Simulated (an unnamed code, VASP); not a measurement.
## TiFe: VASP beside the unnamed code

Wanted: the spread between two codes on one cell, functional and k mesh. The cell is taken from a series of runs on this material, whose earlier steps may have relaxed or scaled it; both programs get it as it stands.

Method: plane waves, with VASP 6.6.1 beside it; single point at r2SCAN with rVV10, in the unnamed code.

### 1. Set-up

The structure is cubic, space group Pm-3m (No. 221). Conventional cell: a = 2.976 Å, b = 2.976 Å, c = 2.976 Å, α = 90.00°, β = 90.00°, γ = 90.00°. Ti has 8 Fe at 2.58 Å nearest. Fe has 8 Ti at 2.58 Å nearest. Farther neighbours are not listed.

### 2. The unnamed code: single point, r2SCAN with rVV10

The unnamed code runs on its default PAW (the set named soft_2) files.

With cell and atoms fixed, the geometry can't cause a difference; cores, projectors, grids and the points listed under the comparison can.

Contents of input.yaml:

```yaml
crystal:
  lattice:
    - [2.976, 0.0, 0.0]
    - [0.0, 2.976, 0.0]
    - [0.0, 0.0, 2.976]
  atoms:
    - { symbol: Ti, position: [0.5, 0.5, 0.5], spin: 1.0 }
    - { symbol: Fe, position: [0.0, 0.0, 0.0], spin: 3.0 }
hamiltonian:
  xc: r2scan
  pseudopotentials: { kind: paw }
  dispersion: rvv10
magnetization:
  spin_polarized: true
kpoints:
  mp_grid: { grid: [8, 8, 8] }
scf:
  occupations: { method: methfessel_paxton, width: 0.2 }
  n_extra_bands: 8
output:
  forces: true
  stress: true
  eigenvalues: true
```

On the command line:

```sh
$ dft run input.yaml --threads 2 --pin off --max-ram 4608MiB --backend cpu --events-out ev --progress --plain --runs-dir out
```

Numbers of over 12 decimals in the logs are rounded to 6 here.

The log of the run:

```text
scf.n_extra_bands = 8 over 14 filled bands (N_el = 28.0): the run solves 22 bands
Engine: dft, aarch64-unknown-linux-gnu
Pseudopotentials: kind: paw
Pseudopotential: Ti, paw, valence charge 12, recommended cutoff 500 eV (meta_gga), Ti.paw
Pseudopotential: Fe, paw, valence charge 16, recommended cutoff 500 eV (meta_gga), Fe.paw
Functional definition: r2SCAN+rVV10
  parameter k0 = 0.174
  parameter k1 = 0.065
  parameter a1 = 4.9479
  exchange = r2scan_x(k0 = k0, k1 = k1, a1 = a1)
  correlation = r2scan_c + rvv10(11.95, 0.0093)
Crystal: 2 atoms, lattice volume = 26.357 Å³
Basis set: ecut = 500 eV, 691 PW (Γ), exchange–correlation on 100×100×100 points (64 copies of the dense FFT grid, shifted against one another)
Bands: 22, of which v1, the nominal top of the filled ones, is band 14 counted from 1 (13 counted from 0)
Symmetry: 48 space group operations
Space group: Pm-3m (ITA 221), of the structure as read, at distance tolerance 3.0e-5 Å
Magnetic group: BNS 221.92 (UNI 1594), of the structure as read, at distance tolerance 3.0e-5 Å
k-points: 35 of 512
Non-local potential: Ti, projectors of the file, l = 0: 3, l = 1: 2, l = 2: 3, l = 3: 1
Non-local potential: Fe, projectors of the file, l = 0: 3, l = 1: 2, l = 2: 3, l = 3: 1
PAW form: soft (Blöchl's): semilocal exchange-correlation on the pseudo side does not see the compensation charge
rVV10 density: all electrons in the spheres
PAW frozen core: Ti, regenerated for the run's functional (the file was generated under x = pbe(κ = 0.804, μ = 0.219515), c = pbe(β = 0.066725))
PAW frozen core: Fe, regenerated for the run's functional (the file was generated under x = pbe(κ = 0.804, μ = 0.219515), c = pbe(β = 0.066725))
PAW one-centre angular grid: Ti, 590 points (default); XC on 160 Gauss nodes
PAW one-centre angular grid: Fe, 590 points (default); XC on 160 Gauss nodes
Initial density: superposition of atomic densities (chi_scale 0.1, normalization cell)
Starting moments: Σ|m| = 4 μB on 2 of 2 sites
Initial wavefunctions: pseudopotential atomic-orbital guess
Functional: x = r2scan, c = r2scan + rvv10(b = 11.95, C = 0.0093); τ floored in thin density (d = 2e-4 eV/Å³)
SCF iter   1: F=—  HF=-6988.067613 eV  |F-HF|=—  |Δ(HF+E_count)|=         —  Δρ=8.35e-2 (↑8.35e-2 ↓4.11e-2)  dr2=2.13e0  dr2_τ=3.22e-2  dr2_m=4.57e-1  M=2.567 μB ∫|m|=2.755 μB  β_m=0.84  ethr=3.10e-3  ⟨swp⟩=4.5  Hψ=5638  notcnv=0
Mixer restart at iter 1: flushing history
preconditioner: auto → none  [metal: Δε(μ)=0.014 eV  Ē_g=8.181 eV  σ=0.200 eV  W_gap=0.04  n_scr=6 (ndim 8)  ℏωp=25.1 eV  f_vac=0.000  D(μ)=2.62/eV (n_scr^D=32)  sad-step TF]
SCF iter   2: F=—  HF=-6987.736587 eV  |F-HF|=—  |Δ(HF+E_count)|=   3.31e-1  Δρ=3.76e-2 (↑3.76e-2 ↓2.13e-2)  dr2=8.08e-1  dr2_τ=7.08e-3  dr2_m=6.74e-2  M=2.174 μB ∫|m|=2.763 μB  β_m=1.00  ethr=3.10e-3  ⟨swp⟩=2.6  Hψ=2920  notcnv=0  defer=131  κ⁻¹=1.0e0(r=1)
SCF iter   3: F=—  HF=-6987.987872 eV  |F-HF|=—  |Δ(HF+E_count)|=   2.51e-1  Δρ=1.52e-2 (↑1.52e-2 ↓1.01e-2)  dr2=7.09e-2  dr2_τ=2.57e-3  dr2_m=1.42e-2  M=1.779 μB ∫|m|=2.985 μB  β_m=1.00  ethr=2.89e-3  ⟨swp⟩=2.3  Hψ=2482  notcnv=0  defer=131  κ⁻¹=4.8e-1(r=2)
SCF iter   4: F=—  HF=-6989.044838 eV  |F-HF|=—  |Δ(HF+E_count)|=         —  Δρ=4.46e-2 (↑4.46e-2 ↓3.67e-2)  dr2=8.52e-2  dr2_τ=1.21e-2  dr2_m=3.45e-1  M=0.733 μB ∫|m|=3.335 μB  β_m=1.00  ethr=2.53e-4  ⟨swp⟩=1.9  Hψ=2463  notcnv=0  defer=131
Mixer restart at iter 4: flushing history
SCF iter   5: F=—  HF=-6989.211301 eV  |F-HF|=—  |Δ(HF+E_count)|=   1.66e-1  Δρ=5.05e-2 (↑3.94e-2 ↓5.05e-2)  dr2=1.74e0  dr2_τ=4.86e-3  dr2_m=1.25e-2  M=0.616 μB ∫|m|=3.258 μB  β_m=1.00  ethr=1.79e-4  ⟨swp⟩=2.1  Hψ=2992  notcnv=0  defer=141
SCF iter   6: F=—  HF=-6989.151407 eV  |F-HF|=—  |Δ(HF+E_count)|=   5.99e-2  Δρ=2.43e-2 (↑2.43e-2 ↓1.50e-2)  dr2=3.24e-1  dr2_τ=3.66e-3  dr2_m=1.26e-2  M=0.564 μB ∫|m|=3.255 μB  β_m=1.00  ethr=1.79e-4  ⟨swp⟩=2.6  Hψ=3533  notcnv=0  defer=156  κ⁻¹=1.0e0(r=1)
SCF iter   7: F=—  HF=-6989.096012 eV  |F-HF|=—  |Δ(HF+E_count)|=   5.54e-2  Δρ=3.80e-3 (↑3.42e-3 ↓3.80e-3)  dr2=1.27e-2  dr2_τ=1.40e-4  dr2_m=1.73e-4  M=0.581 μB ∫|m|=3.246 μB  β_m=1.00  ethr=1.79e-4  ⟨swp⟩=2.0  Hψ=3214  notcnv=0  defer=156  κ⁻¹=5.1e-3(r=2)
SCF iter   8: F=—  HF=-6989.111930 eV  |F-HF|=—  |Δ(HF+E_count)|=   1.59e-2  Δρ=2.93e-3 (↑1.46e-3 ↓2.93e-3)  dr2=3.93e-3  dr2_τ=2.45e-5  dr2_m=3.79e-4  M=0.570 μB ∫|m|=3.220 μB  β_m=1.00  ethr=4.52e-5  ⟨swp⟩=1.8  Hψ=1922  notcnv=0  defer=155  κ⁻¹=4.4e-4(r=3)
[...]
Mixer restart at iter 12: flushing history
iteration 12: the input's own smearing fills from here on; a Gaussian of 0.2 eV has filled iterations ahead of it
SCF iter  13: F=—  HF=-6989.114337 eV  |F-HF|=—  |Δ(HF+E_count)|=   8.72e-5  S|Δr|=    0.00e0  Δρ=2.63e-4 (↑1.61e-4 ↓2.63e-4)  dr2=1.19e-5  dr2_τ=7.86e-7  dr2_m=7.15e-6  M=0.540 μB ∫|m|=3.114 μB  β_m=1.20  ethr=3.04e-8  ⟨swp⟩=2.4  Hψ=2476  notcnv=0  defer=155  κ⁻¹=1.0e0(r=1)
SCF iter  14: F=—  HF=-6989.114354 eV  |F-HF|=—  |Δ(HF+E_count)|=   1.75e-5  S|Δr|=    0.00e0  Δρ=4.03e-4 (↑4.03e-4 ↓3.25e-4)  dr2=1.34e-4  dr2_τ=6.34e-7  dr2_m=1.33e-6  M=0.541 μB ∫|m|=3.116 μB  β_m=1.20  ethr=3.04e-8  ⟨swp⟩=2.5  Hψ=2425  notcnv=0  defer=155  κ⁻¹=6.8e-1(r=2)
SCF iter  15: F=—  HF=-6989.114350 eV  |F-HF|=—  |Δ(HF+E_count)|=   3.89e-6  S|Δr|=    0.00e0  Δρ=1.63e-4 (↑1.63e-4 ↓1.32e-4)  dr2=1.35e-6  dr2_τ=8.91e-8  dr2_m=3.56e-6  M=0.541 μB ∫|m|=3.118 μB  β_m=1.20  ethr=3.04e-8  ⟨swp⟩=2.0  Hψ=1822  notcnv=0  defer=155  κ⁻¹=1.9e-3(r=3)
SCF iter  16: F=—  HF=-6989.114363 eV  |F-HF|=—  |Δ(HF+E_count)|=   1.24e-5  S|Δr|=    0.00e0  Δρ=1.07e-4 (↑1.07e-4 ↓1.02e-4)  dr2=6.54e-7  dr2_τ=3.38e-8  dr2_m=1.67e-6  M=0.542 μB ∫|m|=3.122 μB  β_m=1.20  ethr=4.81e-9  ⟨swp⟩=2.1  Hψ=1862  notcnv=0  defer=155  κ⁻¹=2.5e-4(r=4)
SCF iter  17: F=—  HF=-6989.114390 eV  |F-HF|=—  |Δ(HF+E_count)|=   2.71e-5  S|Δr|=    0.00e0  Δρ=1.08e-4 (↑4.91e-5 ↓1.08e-4)  dr2=1.93e-6  dr2_τ=2.44e-8  dr2_m=1.20e-6  M=0.543 μB ∫|m|=3.129 μB  β_m=1.20  ethr=2.34e-9  ⟨swp⟩=2.5  Hψ=2443  notcnv=0  defer=155  κ⁻¹=5.3e-5(r=5)
SCF iter  18: F=—  HF=-6989.114405 eV  |F-HF|=—  |Δ(HF+E_count)|=   1.48e-5  S|Δr|=    0.00e0  Δρ=8.44e-5 (↑2.79e-5 ↓8.44e-5)  dr2=1.49e-6  dr2_τ=1.18e-8  dr2_m=6.64e-7  M=0.544 μB ∫|m|=3.134 μB  β_m=1.20  ethr=2.34e-9  ⟨swp⟩=2.0  Hψ=2398  notcnv=0  defer=155  κ⁻¹=2.5e-5(r=6)
SCF iter  19: F=—  HF=-6989.114418 eV  |F-HF|=—  |Δ(HF+E_count)|=   1.35e-5  S|Δr|=    0.00e0  Δρ=2.61e-5 (↑1.50e-5 ↓2.61e-5)  dr2=5.72e-8  dr2_τ=1.18e-9  dr2_m=9.62e-8  M=0.546 μB ∫|m|=3.141 μB  β_m=1.20  ethr=3.57e-10  ⟨swp⟩=7.8  Hψ=7659  notcnv=0  κ⁻¹=5.3e-6(r=7)
SCF iter  20: F=—  HF=-6989.114420 eV  |F-HF|=—  |Δ(HF+E_count)|=   1.72e-6  S|Δr|=    0.00e0  Δρ=7.85e-6 (↑7.85e-6 ↓7.76e-6)  dr2=2.08e-9  dr2_τ=1.63e-10  dr2_m=1.34e-8  M=0.546 μB ∫|m|=3.144 μB  β_m=1.20  ethr=2.04e-10  ⟨swp⟩=5.2  Hψ=5935  notcnv=0  κ⁻¹=1.8e-6(r=8)
SCF iter  21: F=-6989.114420 eV  HF=-6989.114420 eV  |F-HF|=2.99e-8  |Δ(HF+E_count)|=   3.92e-7  S|Δr|=    0.00e0  Δρ=1.86e-6 (↑1.86e-6 ↓1.64e-6)  dr2=5.20e-10  dr2_τ=2.15e-11  dr2_m=4.72e-10  M=0.547 μB ∫|m|=3.145 μB  ethr=7.42e-12  ⟨swp⟩=5.0  Hψ=5793  notcnv=0
SCF 1 converged in 21 iterations: F = -6989.114420 eV  dr2 = 5.20e-10
  greatest PAW one-centre occupation: 1.003 electrons in one spin orbital (limit 2), on the Fe atom at site 1 (counted from 0), in its partial waves of l = 1
this state was not tested for a lower state beside it, because cold or Methfessel-Paxton smearing, or corrected tetrahedra, fill the levels in a way that the test cannot read (fill_not_monotonic; see scf.lower_state_search)
SCF converged after 21 iterations
Magnetization: 0.5467 μB (14.2733 up, 13.7267 down)
Absolute magnetization: 3.1452 μB (∫|ρ↑−ρ↓|, with the PAW one-centre terms)
Spin contamination: 0.7166 ħ² per cell (⟨S²⟩ above its minimum at these occupations)
Per-site moments (μB) at R_I (Å): [(-0.823598, 1.063133), (1.835004, 1.063133)]
Free energy (F): -6989.114420 eV
Harris-Foulkes:  -6989.114420 eV  (|F-HF|=2.99e-8)
Internal energy: -6989.117034 eV  (E = F + TS)
E sigma→0 (E₀):  -6989.115074 eV
Entropy (-TS):   0.002614 eV (1.307 meV/atom)
Fermi energy:    16.760414 eV
Step filling:    the computed levels leave a gap of 0.0088 eV = 0.0 smearing widths at the electron count; against every level under it full and every level over it empty, smearing changes F+E_penalty+E_count by +1.000 meV and its σ→0 estimate by +0.346 meV
--- Per-component energies (eV) ---
  E_band       = -386.028090
  E_kinetic    = 628.902233
  E_local      = -2964.729178  (includes V_loc(G=0)·N_el)
  E_nonlocal   = 225.941455
  E_hartree    = 1253.490504
  E_xc         = -206.509821
  E_vxc        = -303.587379  (∫ρ·V_xc dr)
  E_paw        = -2434.959287  (= ΣΔE_a)
  E_vpaw       = -501.187322  (= ΣTr[D̂ρ^β])
  E_aug_tail   = 0.000190  (compensation charges beyond the density's cutoff)
  E_vtau       = 21.651598  (kinetic-family band-sum trace: ∫τ·v_τ [+ j·A + Jᵃ·Aᵃ] dr)
  E_ewald      = -3490.710198
  E_core_change = -0.542932  (= ΣΔE_core)
  E_smearing   = 0.002614  (= −TS)
  E_closure    = -0.000000  (closes the sum)
  Σ components = -6989.114420   (vs F -6989.114420, Δ=0.00e0)
--- Forces (eV/Å), atoms counted from 1 ---
  atom   1  Ti     0.00000000    -0.00000000    -0.00000000
  atom   2  Fe    -0.00000000     0.00000000     0.00000000
  max |Σ_I F_I| component: 8.11e-29 eV/Å
--- Stress (GPa, compression-positive) ---
        1.979468       0.000000       0.000000
        0.000000       1.979468       0.000000
        0.000000       0.000000       1.979468
  P = ⅓ Tr σ = 1.9795 GPa (19.795 kbar)
--- Band table (eV; the first three rows and the last of 70) ---
  k-point 0 ↑: bands = [... 10 lower, 12.7340, 15.0706, 15.0706, 15.0706, 18.4106, 18.4106, 20.7803, 20.7803, ... 4 higher]
  k-point 1 ↑: bands = [... 10 lower, 12.8812, 15.0377, 15.0377, 15.1157, 18.2736, 18.4487, 20.3484, 20.3484, ... 4 higher]
  k-point 2 ↑: bands = [... 10 lower, 13.2400, 14.9635, 14.9635, 15.2286, 17.9083, 18.3456, 19.5216, 19.5216, ... 4 higher]
  k-point 34 ↓: bands = [... 10 lower, 14.6563, 15.2697, 15.2697, 15.2697, 19.0333, 19.0333, 20.4500, 20.4500, ... 4 higher]
```

Wall time 17 s (2 threads of Arm Neoverse N1, shared host); peak memory 0.41 GiB.

Reading the cycles: dr2 is the Hartree energy of the density residual (eV), the measure of convergence; HF is the Harris–Foulkes estimate of the energy, which meets the free energy F at convergence.

The run ends at a pressure of 1.98 GPa.

[end of part 1 of 2]

[Lines on the potential files, build, host, timing and source positions are cut from VASP's logs without a mark.]

[Logs are printed without paths, hosts, clocks, repeated set-up lines and the standing remarks that a program may print on its own settings, such as how far it seeks lower states.]

[Hosts, paths, dates, database ids (printed as entryN), source tags and the programs' standing remarks are cut or masked in the printed files.]
